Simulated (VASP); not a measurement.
# Dynamics of SnPHO3 at finite temperature, part 3 of 6

Wanted: temperature, pressure and structure of SnPHO3 along a short trajectory. The start is a cell from a database of measured crystal structures.

VASP 6.6.1; RPBE; plane waves and PAW (Sn, P, O, H).

So far. Step 4 (Relax the host again, on a new basis): The run ended after 27 ionic steps, 0.031 eV below its first step, once forces and stress met EDIFFG = -0.03.

### 5. Molecular dynamics, ensemble langevin, n steps 150

System of this step: SnPHO3. It takes space group Cc (No. 9, monoclinic). The conventional cell has a = 7.467 Å, b = 14.487 Å, c = 5.008 Å, α = 90.00°, β = 112.48°, γ = 90.00°. Sn has 3 O at 2.16 to 2.18 Å nearest. P has 1 H at 1.41 Å and 3 O at 1.54 to 1.55 Å nearest. Nearest to O lie 1 P at 1.55 Å and 1 Sn at 2.17 Å. O has 1 P at 1.54 Å and 1 Sn at 2.16 Å nearest. Nearest to O lie 1 P at 1.55 Å and 1 Sn at 2.18 Å. H has 1 P at 1.41 Å nearest. Farther neighbours and most contacts between anions are not listed.

Few k-points, a looser threshold and, at fixed cell, a modest cutoff make many steps affordable, at some cost in the accuracy of forces and more in that of pressure. The electronic smearing is set to the highest ionic temperature of the stage, and to no less than 300 K.

File INCAR:

```
SYSTEM = SnPHO3
PREC = Normal
ENCUT = 340
EDIFF = 1E-04
NELM = 120
ISMEAR = -1
SIGMA = 0.1379
LREAL = Auto
ALGO = VeryFast
GGA = RP
NBANDS = 80
LWAVE = .FALSE.
LCHARG = .FALSE.
NCORE = 4
LASPH = .TRUE.
IBRION = 0
NSW = 150
POTIM = 0.5
TEBEG = 1600
TEEND = 1600
ISYM = 0
ISIF = 2
NELMIN = 4
MAXMIX = 40
NBLOCK = 1
RANDOM_SEED = 350737 0 0
NWRITE = 1
MDALGO = 3
LANGEVIN_GAMMA = 10 10 10 10
```

File POSCAR:

```
SnPHO3
1.0
    3.7241125731     -7.2437427363      0.2617186694
    3.7241125731      7.2437427363      0.2617186694
   -4.4682594434      0.0000000000      8.9635601368
Sn P O H
4 4 12 4
Direct
    0.9984606976      0.2980808940      0.3306335374
    0.9984606976      0.2980808940      0.8306335374
    0.2980808940      0.9984606976      0.0806335374
    0.2980808940      0.9984606976      0.5806335374
    0.3412167005      0.6374205309      0.1861811006
    0.3412167005      0.6374205309      0.6861811006
    0.6374205309      0.3412167005      0.4361811006
    0.6374205309      0.3412167005      0.9361811006
    0.2035165681      0.5910950996      0.2849451247
    0.2035165681      0.5910950996      0.7849451247
    0.5910950996      0.2035165681      0.0349451247
    0.5910950996      0.2035165681      0.5349451247
    0.4246175452      0.8503731021      0.1607298164
    0.4246175452      0.8503731021      0.6607298164
    0.8503731021      0.4246175452      0.4107298165
    0.8503731021      0.4246175452      0.9107298164
    0.2304715049      0.4428069761      0.0469443101
    0.2304715049      0.4428069761      0.5469443101
    0.4428069761      0.2304715049      0.2969443101
    0.4428069761      0.2304715049      0.7969443101
    0.5282295258      0.6729908551      0.2621311108
    0.5282295258      0.6729908551      0.7621311107
    0.6729908551      0.5282295258      0.0121311108
    0.6729908551      0.5282295258      0.5121311107
```

File KPOINTS:

```
Automatic mesh
0
Gamma
1 1 1
0 0 0
```

The projector-augmented-wave data sets are Sn, P, O and H (PBE family, release 64).

The run is started by

```sh
mpirun -np 4 vasp_gam
```

The log of the run:

```text
[banner, memory and clock lines left out]
running    4 mpi-ranks, on    1 nodes
 distrk:  each k-point on    4 cores,    1 groups
 distr:  one band on    4 cores,    1 groups

 POSCAR found type information on POSCAR SnP O H
 POSCAR found :  4 types and      24 ions
 [... a notice as in an earlier step ...]

 LDA part: xc-table for (Slater+PW92), standard interpolation
 POSCAR, INCAR and KPOINTS ok, starting setup
 FFT: planning ... GRIDC
 FFT: planning ... GRID_SOFT
 FFT: planning ... GRID
 WAVECAR not read
 prediction of wavefunctions initialized - no I/O
 entering main loop
       N       E                     dE             d eps       ncg     rms          rms(c)
RMM:   1     0.169281820732E+04    0.16928E+04   -0.31221E+04    80   0.758E+02
RMM:   2     0.556085537147E+03   -0.11367E+04   -0.11955E+04    80   0.230E+02
RMM:   3     0.142935959249E+03   -0.41315E+03   -0.48768E+03    80   0.176E+02
RMM:   4    -0.601366238746E+02   -0.20307E+03   -0.17341E+03    80   0.122E+02
RMM:   5    -0.133532736995E+03   -0.73396E+02   -0.58962E+02    80   0.705E+01
RMM:   6    -0.152904305357E+03   -0.19372E+02   -0.16940E+02    80   0.387E+01
RMM:   7    -0.158482812622E+03   -0.55785E+01   -0.51258E+01    80   0.201E+01
RMM:   8    -0.160313865843E+03   -0.18311E+01   -0.16893E+01    80   0.116E+01
RMM:   9    -0.161072597378E+03   -0.75873E+00   -0.73266E+00   170   0.641E+00
RMM:  10    -0.161292950479E+03   -0.22035E+00   -0.21756E+00   184   0.286E+00
RMM:  11    -0.161310241369E+03   -0.17291E-01   -0.15895E-01   187   0.869E-01
RMM:  12    -0.161312339947E+03   -0.20986E-02   -0.20465E-02   181   0.302E-01    0.418E+01
RMM:  13    -0.143155549147E+03    0.18157E+02   -0.71706E+01   272   0.226E+01    0.186E+01
RMM:  14    -0.142355043523E+03    0.80051E+00   -0.91531E-01   166   0.329E+00    0.936E+00
RMM:  15    -0.142217340413E+03    0.13770E+00   -0.83650E-01   165   0.293E+00    0.698E-01
RMM:  16    -0.142229183010E+03   -0.11843E-01   -0.92272E-02   166   0.862E-01    0.489E-01
RMM:  17    -0.142232199002E+03   -0.30160E-02   -0.30587E-02   160   0.522E-01    0.212E-01
RMM:  18    -0.142231438736E+03    0.76027E-03   -0.84616E-03   170   0.232E-01    0.114E-01
RMM:  19    -0.142230965705E+03    0.47303E-03   -0.23832E-03   166   0.137E-01    0.323E-02
RMM:  20    -0.142230942307E+03    0.23398E-04   -0.56059E-04   135   0.564E-02
      1 T=  1602. E= -.13726163E+03 F= -.14223094E+03 E0= -.14223094E+03  EK= 0.49693E+01 SP= 0.00E+00 SK= 0.00E+00
 bond charge predicted
       N       E                     dE             d eps       ncg     rms          rms(c)
RMM:   1    -0.142195491542E+03    0.35474E-01   -0.51352E+00   160   0.816E+00    0.518E-01
RMM:   2    -0.142211761471E+03   -0.16270E-01   -0.21447E-01   160   0.194E+00    0.331E-01
RMM:   3    -0.142213574682E+03   -0.18132E-02   -0.28616E-02   160   0.577E-01    0.178E-01
RMM:   4    -0.142213621156E+03   -0.46475E-04   -0.56691E-03   164   0.229E-01    0.477E-02
RMM:   5    -0.142213774309E+03   -0.15315E-03   -0.17479E-03   165   0.103E-01    0.350E-02
RMM:   6    -0.142213778971E+03   -0.46618E-05   -0.17177E-04   108   0.392E-02
      2 T=  1583. E= -.13730324E+03 F= -.14221378E+03 E0= -.14221378E+03  EK= 0.49105E+01 SP= 0.00E+00 SK= 0.00E+00
[... from here on, the cycles between the ionic steps are left out ...]
      3 T=  1511. E= -.13746663E+03 F= -.14215383E+03 E0= -.14215383E+03  EK= 0.46872E+01 SP= 0.00E+00 SK= 0.00E+00
      5 T=  1448. E= -.13744688E+03 F= -.14193845E+03 E0= -.14193845E+03  EK= 0.44916E+01 SP= 0.00E+00 SK= 0.00E+00
      7 T=  1381. E= -.13738309E+03 F= -.14166842E+03 E0= -.14166841E+03  EK= 0.42853E+01 SP= 0.00E+00 SK= 0.00E+00
      9 T=  1323. E= -.13726803E+03 F= -.14137368E+03 E0= -.14137368E+03  EK= 0.41057E+01 SP= 0.00E+00 SK= 0.00E+00
     11 T=  1200. E= -.13735898E+03 F= -.14108078E+03 E0= -.14108078E+03  EK= 0.37218E+01 SP= 0.00E+00 SK= 0.00E+00
     13 T=  1110. E= -.13737513E+03 F= -.14081860E+03 E0= -.14081859E+03  EK= 0.34435E+01 SP= 0.00E+00 SK= 0.00E+00
     15 T=   970. E= -.13757482E+03 F= -.14058548E+03 E0= -.14058548E+03  EK= 0.30107E+01 SP= 0.00E+00 SK= 0.00E+00
     17 T=   932. E= -.13746660E+03 F= -.14035794E+03 E0= -.14035794E+03  EK= 0.28913E+01 SP= 0.00E+00 SK= 0.00E+00
     19 T=   844. E= -.13761104E+03 F= -.14022976E+03 E0= -.14022975E+03  EK= 0.26187E+01 SP= 0.00E+00 SK= 0.00E+00
     21 T=   838. E= -.13761683E+03 F= -.14021704E+03 E0= -.14021704E+03  EK= 0.26002E+01 SP= 0.00E+00 SK= 0.00E+00
     23 T=   861. E= -.13762490E+03 F= -.14029646E+03 E0= -.14029645E+03  EK= 0.26716E+01 SP= 0.00E+00 SK= 0.00E+00
     25 T=   912. E= -.13758161E+03 F= -.14040993E+03 E0= -.14040993E+03  EK= 0.28283E+01 SP= 0.00E+00 SK= 0.00E+00
     27 T=   938. E= -.13759084E+03 F= -.14050126E+03 E0= -.14050125E+03  EK= 0.29104E+01 SP= 0.00E+00 SK= 0.00E+00
     29 T=   971. E= -.13751069E+03 F= -.14052419E+03 E0= -.14052419E+03  EK= 0.30135E+01 SP= 0.00E+00 SK= 0.00E+00
     31 T=   947. E= -.13752605E+03 F= -.14046309E+03 E0= -.14046309E+03  EK= 0.29370E+01 SP= 0.00E+00 SK= 0.00E+00
     33 T=   956. E= -.13741163E+03 F= -.14037591E+03 E0= -.14037591E+03  EK= 0.29643E+01 SP= 0.00E+00 SK= 0.00E+00
     35 T=  1005. E= -.13716905E+03 F= -.14028639E+03 E0= -.14028639E+03  EK= 0.31173E+01 SP= 0.00E+00 SK= 0.00E+00
     37 T=  1001. E= -.13704675E+03 F= -.14015160E+03 E0= -.14015160E+03  EK= 0.31049E+01 SP= 0.00E+00 SK= 0.00E+00
     39 T=   992. E= -.13686856E+03 F= -.13994475E+03 E0= -.13994475E+03  EK= 0.30762E+01 SP= 0.00E+00 SK= 0.00E+00
     41 T=   950. E= -.13670418E+03 F= -.13965213E+03 E0= -.13965212E+03  EK= 0.29479E+01 SP= 0.00E+00 SK= 0.00E+00
     43 T=   869. E= -.13666775E+03 F= -.13936413E+03 E0= -.13936412E+03  EK= 0.26964E+01 SP= 0.00E+00 SK= 0.00E+00
     45 T=   834. E= -.13653045E+03 F= -.13911719E+03 E0= -.13911717E+03  EK= 0.25867E+01 SP= 0.00E+00 SK= 0.00E+00
     47 T=   761. E= -.13658127E+03 F= -.13894124E+03 E0= -.13894121E+03  EK= 0.23600E+01 SP= 0.00E+00 SK= 0.00E+00
     49 T=   738. E= -.13660394E+03 F= -.13889356E+03 E0= -.13889353E+03  EK= 0.22896E+01 SP= 0.00E+00 SK= 0.00E+00
     51 T=   782. E= -.13655973E+03 F= -.13898525E+03 E0= -.13898524E+03  EK= 0.24255E+01 SP= 0.00E+00 SK= 0.00E+00
     53 T=   791. E= -.13669920E+03 F= -.13915439E+03 E0= -.13915438E+03  EK= 0.24552E+01 SP= 0.00E+00 SK= 0.00E+00
     55 T=   805. E= -.13688894E+03 F= -.13938588E+03 E0= -.13938587E+03  EK= 0.24969E+01 SP= 0.00E+00 SK= 0.00E+00
     57 T=   884. E= -.13688477E+03 F= -.13962565E+03 E0= -.13962565E+03  EK= 0.27409E+01 SP= 0.00E+00 SK= 0.00E+00
     59 T=   877. E= -.13704996E+03 F= -.13977188E+03 E0= -.13977187E+03  EK= 0.27219E+01 SP= 0.00E+00 SK= 0.00E+00
     61 T=   921. E= -.13693918E+03 F= -.13979660E+03 E0= -.13979659E+03  EK= 0.28574E+01 SP= 0.00E+00 SK= 0.00E+00
     63 T=   980. E= -.13678942E+03 F= -.13983025E+03 E0= -.13983025E+03  EK= 0.30408E+01 SP= 0.00E+00 SK= 0.00E+00
     65 T=  1013. E= -.13687746E+03 F= -.14002123E+03 E0= -.14002122E+03  EK= 0.31438E+01 SP= 0.00E+00 SK= 0.00E+00
     67 T=  1026. E= -.13704366E+03 F= -.14022754E+03 E0= -.14022753E+03  EK= 0.31839E+01 SP= 0.00E+00 SK= 0.00E+00
     69 T=  1062. E= -.13701302E+03 F= -.14030827E+03 E0= -.14030826E+03  EK= 0.32952E+01 SP= 0.00E+00 SK= 0.00E+00
     71 T=  1018. E= -.13707631E+03 F= -.14023402E+03 E0= -.14023401E+03  EK= 0.31577E+01 SP= 0.00E+00 SK= 0.00E+00
     73 T=  1041. E= -.13684849E+03 F= -.14007939E+03 E0= -.14007938E+03  EK= 0.32309E+01 SP= 0.00E+00 SK= 0.00E+00
     75 T=   970. E= -.13690732E+03 F= -.13991568E+03 E0= -.13991567E+03  EK= 0.30084E+01 SP= 0.00E+00 SK= 0.00E+00
     77 T=   911. E= -.13697225E+03 F= -.13979932E+03 E0= -.13979931E+03  EK= 0.28271E+01 SP= 0.00E+00 SK= 0.00E+00
     79 T=   854. E= -.13706520E+03 F= -.13971436E+03 E0= -.13971435E+03  EK= 0.26492E+01 SP= 0.00E+00 SK= 0.00E+00
     81 T=   866. E= -.13699325E+03 F= -.13967883E+03 E0= -.13967882E+03  EK= 0.26856E+01 SP= 0.00E+00 SK= 0.00E+00
     83 T=   906. E= -.13688403E+03 F= -.13969340E+03 E0= -.13969339E+03  EK= 0.28094E+01 SP= 0.00E+00 SK= 0.00E+00
     85 T=   956. E= -.13676849E+03 F= -.13973402E+03 E0= -.13973401E+03  EK= 0.29655E+01 SP= 0.00E+00 SK= 0.00E+00
     87 T=  1030. E= -.13657634E+03 F= -.13977160E+03 E0= -.13977159E+03  EK= 0.31953E+01 SP= 0.00E+00 SK= 0.00E+00
     89 T=  1081. E= -.13634842E+03 F= -.13970205E+03 E0= -.13970204E+03  EK= 0.33536E+01 SP= 0.00E+00 SK= 0.00E+00
     91 T=   954. E= -.13649150E+03 F= -.13945083E+03 E0= -.13945082E+03  EK= 0.29593E+01 SP= 0.00E+00 SK= 0.00E+00
     93 T=   855. E= -.13646203E+03 F= -.13911547E+03 E0= -.13911545E+03  EK= 0.26534E+01 SP= 0.00E+00 SK= 0.00E+00
     95 T=   849. E= -.13634934E+03 F= -.13898357E+03 E0= -.13898355E+03  EK= 0.26342E+01 SP= 0.00E+00 SK= 0.00E+00
     97 T=   906. E= -.13632920E+03 F= -.13913871E+03 E0= -.13913869E+03  EK= 0.28095E+01 SP= 0.00E+00 SK= 0.00E+00
     99 T=   915. E= -.13637185E+03 F= -.13921031E+03 E0= -.13921029E+03  EK= 0.28385E+01 SP= 0.00E+00 SK= 0.00E+00
    101 T=   961. E= -.13612739E+03 F= -.13910976E+03 E0= -.13910973E+03  EK= 0.29824E+01 SP= 0.00E+00 SK= 0.00E+00
    103 T=   886. E= -.13612543E+03 F= -.13887433E+03 E0= -.13887430E+03  EK= 0.27489E+01 SP= 0.00E+00 SK= 0.00E+00
    105 T=   844. E= -.13602010E+03 F= -.13863700E+03 E0= -.13863697E+03  EK= 0.26169E+01 SP= 0.00E+00 SK= 0.00E+00
    107 T=   764. E= -.13610252E+03 F= -.13847164E+03 E0= -.13847160E+03  EK= 0.23691E+01 SP= 0.00E+00 SK= 0.00E+00
    109 T=   721. E= -.13619801E+03 F= -.13843358E+03 E0= -.13843355E+03  EK= 0.22356E+01 SP= 0.00E+00 SK= 0.00E+00
    111 T=   762. E= -.13618314E+03 F= -.13854778E+03 E0= -.13854774E+03  EK= 0.23646E+01 SP= 0.00E+00 SK= 0.00E+00
    113 T=   804. E= -.13626663E+03 F= -.13876111E+03 E0= -.13876107E+03  EK= 0.24945E+01 SP= 0.00E+00 SK= 0.00E+00
    115 T=   866. E= -.13633220E+03 F= -.13901801E+03 E0= -.13901798E+03  EK= 0.26858E+01 SP= 0.00E+00 SK= 0.00E+00
    117 T=   952. E= -.13627103E+03 F= -.13922295E+03 E0= -.13922292E+03  EK= 0.29519E+01 SP= 0.00E+00 SK= 0.00E+00
    119 T=   958. E= -.13628363E+03 F= -.13925615E+03 E0= -.13925613E+03  EK= 0.29725E+01 SP= 0.00E+00 SK= 0.00E+00
    121 T=   934. E= -.13620141E+03 F= -.13910011E+03 E0= -.13910010E+03  EK= 0.28987E+01 SP= 0.00E+00 SK= 0.00E+00
    123 T=   887. E= -.13620293E+03 F= -.13895559E+03 E0= -.13895557E+03  EK= 0.27527E+01 SP= 0.00E+00 SK= 0.00E+00
    125 T=   996. E= -.13595310E+03 F= -.13904299E+03 E0= -.13904298E+03  EK= 0.30899E+01 SP= 0.00E+00 SK= 0.00E+00
    127 T=  1107. E= -.13589149E+03 F= -.13932703E+03 E0= -.13932701E+03  EK= 0.34355E+01 SP= 0.00E+00 SK= 0.00E+00
    129 T=  1233. E= -.13572070E+03 F= -.13954622E+03 E0= -.13954619E+03  EK= 0.38255E+01 SP= 0.00E+00 SK= 0.00E+00
    131 T=  1177. E= -.13587990E+03 F= -.13953008E+03 E0= -.13953006E+03  EK= 0.36502E+01 SP= 0.00E+00 SK= 0.00E+00
    133 T=  1091. E= -.13597120E+03 F= -.13935451E+03 E0= -.13935449E+03  EK= 0.33833E+01 SP= 0.00E+00 SK= 0.00E+00
    135 T=  1060. E= -.13588789E+03 F= -.13917528E+03 E0= -.13917525E+03  EK= 0.32874E+01 SP= 0.00E+00 SK= 0.00E+00
    137 T=  1031. E= -.13587166E+03 F= -.13907002E+03 E0= -.13906999E+03  EK= 0.31984E+01 SP= 0.00E+00 SK= 0.00E+00
    139 T=  1035. E= -.13585181E+03 F= -.13906159E+03 E0= -.13906156E+03  EK= 0.32098E+01 SP= 0.00E+00 SK= 0.00E+00
    141 T=  1169. E= -.13550007E+03 F= -.13912661E+03 E0= -.13912658E+03  EK= 0.36265E+01 SP= 0.00E+00 SK= 0.00E+00
    143 T=  1205. E= -.13550702E+03 F= -.13924437E+03 E0= -.13924434E+03  EK= 0.37373E+01 SP= 0.00E+00 SK= 0.00E+00
    145 T=  1203. E= -.13558758E+03 F= -.13932068E+03 E0= -.13932065E+03  EK= 0.37331E+01 SP= 0.00E+00 SK= 0.00E+00
    147 T=  1251. E= -.13548306E+03 F= -.13936523E+03 E0= -.13936521E+03  EK= 0.38822E+01 SP= 0.00E+00 SK= 0.00E+00
    149 T=  1214. E= -.13557117E+03 F= -.13933784E+03 E0= -.13933782E+03  EK= 0.37667E+01 SP= 0.00E+00 SK= 0.00E+00
 bond charge predicted
 prediction of wavefunctions
       N       E                     dE             d eps       ncg     rms          rms(c)
RMM:   1    -0.139282277736E+03    0.55563E-01   -0.98916E-02   160   0.114E+00    0.886E-02
RMM:   2    -0.139282596055E+03   -0.31832E-03   -0.42507E-03   160   0.266E-01    0.382E-02
RMM:   3    -0.139282652473E+03   -0.56418E-04   -0.70085E-04   148   0.845E-02    0.281E-02
RMM:   4    -0.139282655970E+03   -0.34972E-05   -0.15715E-04   104   0.356E-02
    150 T=  1173. E= -.13564422E+03 F= -.13928266E+03 E0= -.13928264E+03  EK= 0.36384E+01 SP= 0.00E+00 SK= 0.00E+00
 bond charge predicted
 prediction of wavefunctions
 wavefunctions rotated
```

Elapsed: 8.6 min, on 4 MPI ranks of Intel Xeon Platinum 8175M at 2.50GHz (Skylake/Cascade Lake), shared host; peak memory 0.69 GiB.

Parts of OUTCAR (step 5):

```text
   k-points           NKPTS =      1   k-points in BZ     NKDIM =      1   number of bands    NBANDS=     80

   ENCUT  =  340.0 eV  24.99 Ry    5.00 a.u.  12.25 12.25 15.06*2*pi/ulx,y,z

   NELECT =     112.0000    total number of electrons

 E-fermi :   1.2001

 k-point     1 :       0.0000    0.0000    0.0000
  band No.  band energies     occupation
    ...
     52      -1.5294      2.00000
     53      -1.3015      2.00000
     54      -1.1695      2.00000
     55      -1.1392      2.00000
     56      -0.4853      1.99999
     57       2.9353      0.00001
     58       3.0493      0.00000
     59       3.4700      0.00000
     60       3.7016      0.00000
     61       3.9609      0.00000
    ...

  Total      -31.2819220    -21.6417440    -15.8459504      2.0684930      0.8438452      0.4704893
  in kB     -100.1275803    -69.2711740    -50.7199230      6.6208592      2.7009906      1.5059484
  external PRESSURE =     -73.3728924 kB  Pullay stress =       0.0000000 kB

 POSITION                                       TOTAL-FORCE (eV/Angst)
 -----------------------------------------------------------------------------------
      3.25030     -4.80575      3.20634         1.048572     -0.906212      0.357656
     -2.58156      1.96674      7.34376        -0.039085      1.197560      1.577471
      4.36778      5.13609      1.19321        -0.613536     -0.053646     -3.660128
      2.11730      4.85139      5.57661        -0.097519     -0.326323      0.601194
      2.96980      2.25190      2.11705        -0.727243      1.982676     -1.264033
      0.46685      2.09593      6.52156        -0.548680      1.421953      0.706789
      1.53030     -2.17310      4.08936         3.777736      0.650824     -1.521605
     -0.44695     -2.19316      8.57277        -1.447187     -2.132985      1.904223
      1.71452      2.93659      2.85720         1.085093     -0.823299     -0.578514
     -0.72732      2.91682      7.10487         0.537935      0.748413      0.986681
      2.70407     -2.66867      0.30738         0.506935      0.046580      0.204128
      0.34908     -2.98314      4.47760        -1.842268     -0.699971      2.173009
      4.19575      3.32393      2.17653        -1.547118     -2.743580     -0.145027
      1.84282      2.77606      6.48014         0.540942      1.023245      0.392348
      2.87548     -3.11641      4.34091        -2.158901      2.400188     -0.845100
      0.59583     -3.30129      8.53070         0.496250     -1.091361     -0.444101
      2.58179      1.72774      0.69532         0.511311      0.024632      1.289123
     -0.01707      1.65495      5.21100        -0.865347     -1.723611     -4.601715
      1.18454     -1.51226      2.68627         1.877026      0.682735      3.366513
     -0.72069     -1.54058      7.26727        -0.887737      1.006558     -3.782119
      3.54790      1.23414      2.90292        -0.391350     -0.211375     -0.033947
      0.49744      0.96719      7.24621         0.743025     -1.273048      1.301411
      0.12080     -1.20673      9.27812         0.646914      1.225917      1.231696
      2.01845     -0.96928      4.66400        -0.601906     -0.378949      0.795354
 -----------------------------------------------------------------------------------
    total drift:                                0.003862      0.046923      0.011305

  FREE ENERGIE OF THE ION-ELECTRON SYSTEM (eV)
  ---------------------------------------------------
  free  energy   TOTEN  =      -139.2826559698 eV

  energy  without entropy=     -139.2826182804  energy(sigma->0) =     -139.28263713

[... 6 further parts left out ...]
```

The trajectory, sampled:

```
time (fs)  T (K)  potential (meV/atom)
      0.5   1602                   0.0
      5.5   1200                  47.9
     10.5    838                  83.9
     15.5    947                  73.7
     20.5    950                 107.5
     25.5    782                 135.2
     30.5    921                 101.4
     35.5   1018                  83.2
     40.0    854                 105.8
     45.0   1010                 109.7
     50.0    949                 126.9
     55.0    735                 156.8
     60.0    953                 126.5
     65.0   1232                 111.0
     70.0   1120                 131.0
     75.0   1173                 122.8
```

Mean square displacement at the end: Sn 0.060 Å², P 0.039 Å², O 0.12 Å², H 0.16 Å².

Positions (Å) and forces (eV/Å) at 75.0 fs:

```xyz
24
Lattice="3.724 -7.244 0.262 3.724 7.244 0.262 -4.468 0.000 8.964" Properties=species:S:1:pos:R:3:forces:R:3 pbc="T T T"
Sn    3.250   -4.806    3.206    1.049   -0.906    0.358
Sn   -2.582    1.967    7.344   -0.039    1.198    1.577
Sn    4.368    5.136    1.193   -0.614   -0.054   -3.660
Sn    2.117    4.851    5.577   -0.098   -0.326    0.601
P     2.970    2.252    2.117   -0.727    1.983   -1.264
P     0.467    2.096    6.522   -0.549    1.422    0.707
P     1.530   -2.173    4.089    3.778    0.651   -1.522
P    -0.447   -2.193    8.573   -1.447   -2.133    1.904
O     1.715    2.937    2.857    1.085   -0.823   -0.579
O    -0.727    2.917    7.105    0.538    0.748    0.987
O     2.704   -2.669    0.307    0.507    0.047    0.204
O     0.349   -2.983    4.478   -1.842   -0.700    2.173
O     4.196    3.324    2.177   -1.547   -2.744   -0.145
O     1.843    2.776    6.480    0.541    1.023    0.392
O     2.875   -3.116    4.341   -2.159    2.400   -0.845
O     0.596   -3.301    8.531    0.496   -1.091   -0.444
O     2.582    1.728    0.695    0.511    0.025    1.289
O    -0.017    1.655    5.211   -0.865   -1.724   -4.602
O     1.185   -1.512    2.686    1.877    0.683    3.367
O    -0.721   -1.541    7.267   -0.888    1.007   -3.782
H     3.548    1.234    2.903   -0.391   -0.211   -0.034
H     0.497    0.967    7.246    0.743   -1.273    1.301
H     0.121   -1.207    9.278    0.647    1.226    1.232
H     2.018   -0.969    4.664   -0.602   -0.379    0.795
```

This step gave:

- electronic cycles: 618
- electrons: 112
- mean temperature over the second half: 979.2 K
- mean potential energy over the second half: -5.801 eV/atom

[end of part 3 of 6]

[Lines on the potential files, build, host, timing and source positions are cut from VASP's logs without a mark.]

[Logs are printed without paths, hosts, clocks, repeated set-up lines and the standing remarks that a program may print on its own settings, such as how far it seeks lower states.]

[Hosts, paths, dates, database ids (printed as entryN), source tags and the programs' standing remarks are cut or masked in the printed files.]

[Runs that stopped without an error message from VASP are left out.]
